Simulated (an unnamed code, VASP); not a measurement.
# Ni3Sn4: VASP beside the unnamed code, part 2 of 2

Wanted: the spread between two codes on one cell, functional and k mesh. The cell is taken from a series of runs on this material, whose earlier steps may have relaxed, scaled, displaced or heated it; both programs get it as it stands.

VASP 6.6.1 and the unnamed code.

So far: Set-up; the unnamed code: relaxation of cell and atoms, PBE with D3(BJ); VASP: relaxation of cell and atoms, PBE with D3(BJ).

## (3) VASP: relaxation of cell and atoms, PBE with D3(BJ) (continued)

Level of this step: PBE with D3(BJ), no spin polarisation; plane waves and PAW (Ni, Sn_d) (VASP).

Numbers of over 12 decimals in the logs are rounded to 6 here.

Parts of OUTCAR (step 3):

```text
ion  position               nearest neighbor table
   1  0.000  0.000  0.000-   4 2.54   5 2.54   7 2.61   7 2.61   6 2.61   6 2.61   2 2.75   3 2.75

  LATTYP: Found a base centered monoclinic cell.
 ALAT       =    12.2140000000
 B/A-ratio  =     0.3324054364
 C/A-ratio  =     0.4272965624
 COS(beta)  =    -0.2588191119

 Subroutine GETGRP returns: Found  4 space group operations
 (whereof  4 operations were pure point group operations)

The static configuration has the point symmetry C_2h.

 Found    114 irreducible k-points:

   k-points           NKPTS =    114   k-points in BZ     NKDIM =    114   number of bands    NBANDS=     53

   dimension x,y,z NGX =    54 NGY =   54 NGZ =   42
   dimension x,y,z NGXF=   108 NGYF=  108 NGZF=   84

   ENCUT  =  600.0 eV  44.10 Ry    6.64 a.u.  12.85 12.85 10.42*2*pi/ulx,y,z

   NELECT =      86.0000    total number of electrons

 k-points in reciprocal lattice and weights: Automatic mesh
   0.00000000  0.00000000  0.00000000       0.003
   0.12500000  0.00000000  0.00000000       0.010
   0.25000000  0.00000000  0.00000000       0.010
   0.37500000  0.00000000  0.00000000       0.010
   0.50000000  0.00000000  0.00000000       0.005
   0.12500000  0.12500000  0.00000000       0.005
   0.25000000  0.12500000  0.00000000       0.010
   0.37500000  0.12500000  0.00000000       0.010
   0.50000000  0.12500000  0.00000000       0.010
[...]
-0.37500000  0.37500000  0.50000000       0.005
   0.50000000  0.50000000  0.50000000       0.003

 Edisp (eV)   -3.16637

 average (electrostatic) potential at core
       1 -81.4770       2 -81.4237       3 -81.4237       4 -97.0583       5 -97.0583
       6 -97.0319       7 -97.0319

 E-fermi :   9.9019

 k-point     1 :       0.0000    0.0000    0.0000
  band No.  band energies     occupation
    ...
     39       8.4827      2.00000
     40       8.6331      2.00000
     41       9.0974      2.00000
     42       9.5756      2.00000
     43       9.6968      1.99628
     44      10.4301      0.00000
     45      10.7498      0.00000
     46      11.7754      0.00000
     47      14.1333      0.00000
     48      14.1623      0.00000
    ...

 k-point     2 :       0.1250    0.0000    0.0000
  band No.  band energies     occupation
    ...
     40       8.5825      2.00000
     41       9.0258      2.00000
     42       9.2346      2.00000
     43       9.4009      2.00000
     44       9.7911      1.88293
     45      11.6260      0.00000
     46      12.5791      0.00000
     47      13.3432      0.00000
     48      13.6661      0.00000
     49      14.2767      0.00000
    ...

 k-point     3 :       0.2500    0.0000    0.0000
  band No.  band energies     occupation
    ...
     40       8.5716      2.00000
     41       8.7843      2.00000
     42       8.9344      2.00000
     43       9.1517      2.00000
     44       9.7370      1.98029
     45      11.3811      0.00000
     46      11.5409      0.00000
     47      12.6363      0.00000
     48      13.4063      0.00000
     49      14.4818      0.00000
    ...

 Edisp (eV)   -3.16670

  Total       0.01661     0.00883     0.01667     0.00000     0.00000    -0.00011
  in kB       0.21504     0.11427     0.21580     0.00000     0.00000    -0.00147
  external pressure =        0.18 kB  Pullay stress =        0.00 kB

  energy-cutoff  :      600.00
  volume of cell :      123.76
      direct lattice vectors                 reciprocal lattice vectors
     6.086458925 -2.022538082 -0.011260712     0.082190559 -0.247214134  0.022153421
     6.086458925  2.022538082 -0.011260712     0.082190559  0.247214134  0.022153421
    -1.355530329  0.000000000  5.029101179     0.000368067  0.000000000  0.198941897

 POSITION                                       TOTAL-FORCE (eV/Angst)
 -----------------------------------------------------------------------------------
      0.00000     -0.00000      0.00000         0.000000     -0.000000      0.000000
      2.17439      0.00000      1.68276         0.000474      0.000000      0.001887
      8.64299      0.00000      3.32382        -0.000474      0.000000     -0.001887
      0.98467      0.00000      4.07443        -0.002721      0.000000      0.001491
      9.83272      0.00000      0.93215         0.002721      0.000000     -0.001491
      4.28230      0.00000      3.44505        -0.000360      0.000000     -0.000606
      6.53509      0.00000      1.56153         0.000360      0.000000      0.000606
 -----------------------------------------------------------------------------------
    total drift:                                0.000000      0.000000     -0.000000

  FREE ENERGIE OF THE ION-ELECTRON SYSTEM (eV)
  ---------------------------------------------------
  free  energy   TOTEN  =       -36.4986105081 eV

  energy  without entropy=      -36.4859733781  energy(sigma->0) =      -36.49229194

 reached required accuracy - stopping structural energy minimisation

 total charge
# of ion       s       p       d       tot
------------------------------------------
    1        0.448   0.476   8.460   9.385
    2        0.424   0.458   8.458   9.341
    3        0.424   0.458   8.458   9.341
    4        1.158   1.155  10.037  12.351
    5        1.158   1.155  10.037  12.351
    6        1.156   1.152  10.036  12.345
    7        1.156   1.152  10.036  12.345
--------------------------------------------------
tot          5.926   6.008  65.523  77.458

[... 3 further parts left out ...]
```

CONTCAR:

```
Ni3Sn4
   1.00000000000000
     6.0864589251083832   -2.0225380820262786   -0.0112607120067545
     6.0864589251083832    2.0225380820262786   -0.0112607120067545
    -1.3555303290453415    0.0000000000000000    5.0291011789949316
  Ni              Sn
     3     4
Direct
     0.0000000000000000    0.0000000000000000    0.0000000000000000
     0.2159935140272191    0.2159935140272191    0.3355721960811095
     0.7840064859727809    0.7840064859727809    0.6644278039188904
     0.1711929247880618    0.1711929247880618    0.8109380606042695
     0.8288070752119382    0.8288070752119382    0.1890619393957306
     0.4282844115998464    0.4282844115998464    0.6869408049950015
     0.5717155884001535    0.5717155884001535    0.3130591950049983
```

This run has no spin polarisation, so a moment on Ni, if there is one, isn't seen. Dispersion corrections of this kind ignore metallic screening and tend to overbind metals. The run keeps the 4 symmetry operations of its start, so it cannot find a distortion of lower symmetry.

## (4) Side by side

Known differences besides the potentials themselves: the data sets hold 110 valence electrons in the unnamed code (on its default PAW (the set named soft_2) files) and 86 in VASP; the cutoff is 420 eV in the unnamed code and 600 eV in VASP; the unnamed code adds a Pulay correction to the stress that steers its cell, VASP none. Total energies have different zeros and are not compared.

Both answers:

```
                                         quantity  unnamed   VASP  difference
                                      volume (Å³)  123.76  123.76     +0.01 %
edge a after relaxation, in the typed setting (Å)   6.413   6.414     -0.02 %
edge c after relaxation, in the typed setting (Å)   5.209   5.209     +0.00 %
```

## (5) What came out

```yaml
difference_in_edge_a_after_relaxation_in_the_typed_setting_relaxation_of_cell_and_atoms_pbe_with_d3_bj: -0.016 %
```

What this shows: The difference in edge a after relaxation, in the typed setting is -0.016 % (relaxation of cell and atoms, PBE with D3(BJ)), within the 1.2 % picked in this series as the mark of a large difference, as far as the stopping tolerances let one tell. The data sets hold unlike numbers of valence electrons (110 in the unnamed code and 86 in VASP), so part of the differences may come from the potentials. 1 further pair of this series is not shown here. Such differences can come from data sets, numerical settings and the points named under the comparisons, not from the functional's error against experiment.

Measured cost of the runs behind these results (cell relaxation, PBE+D3(BJ), Ni3Sn4, 7 atoms, k-mesh 8×8×6), on shared hosts:

| program | cutoff | hardware | wall time |
| --- | --- | --- | --- |
| VASP | 600 eV | 2 MPI ranks of AMD EPYC 9R45 (Zen 5) | not given |
| unnamed code | 420 eV | 8 threads of Arm Neoverse V2 | 37 s |

[Lines on the potential files, build, host, timing and source positions are cut from VASP's logs without a mark.]

[Logs are printed without paths, hosts, clocks, repeated set-up lines and the standing remarks that a program may print on its own settings, such as how far it seeks lower states.]

[Hosts, paths, dates, database ids (printed as entryN), source tags and the programs' standing remarks are cut or masked in the printed files.]

[VASP runs that did not converge can be left out without a line of their own.]
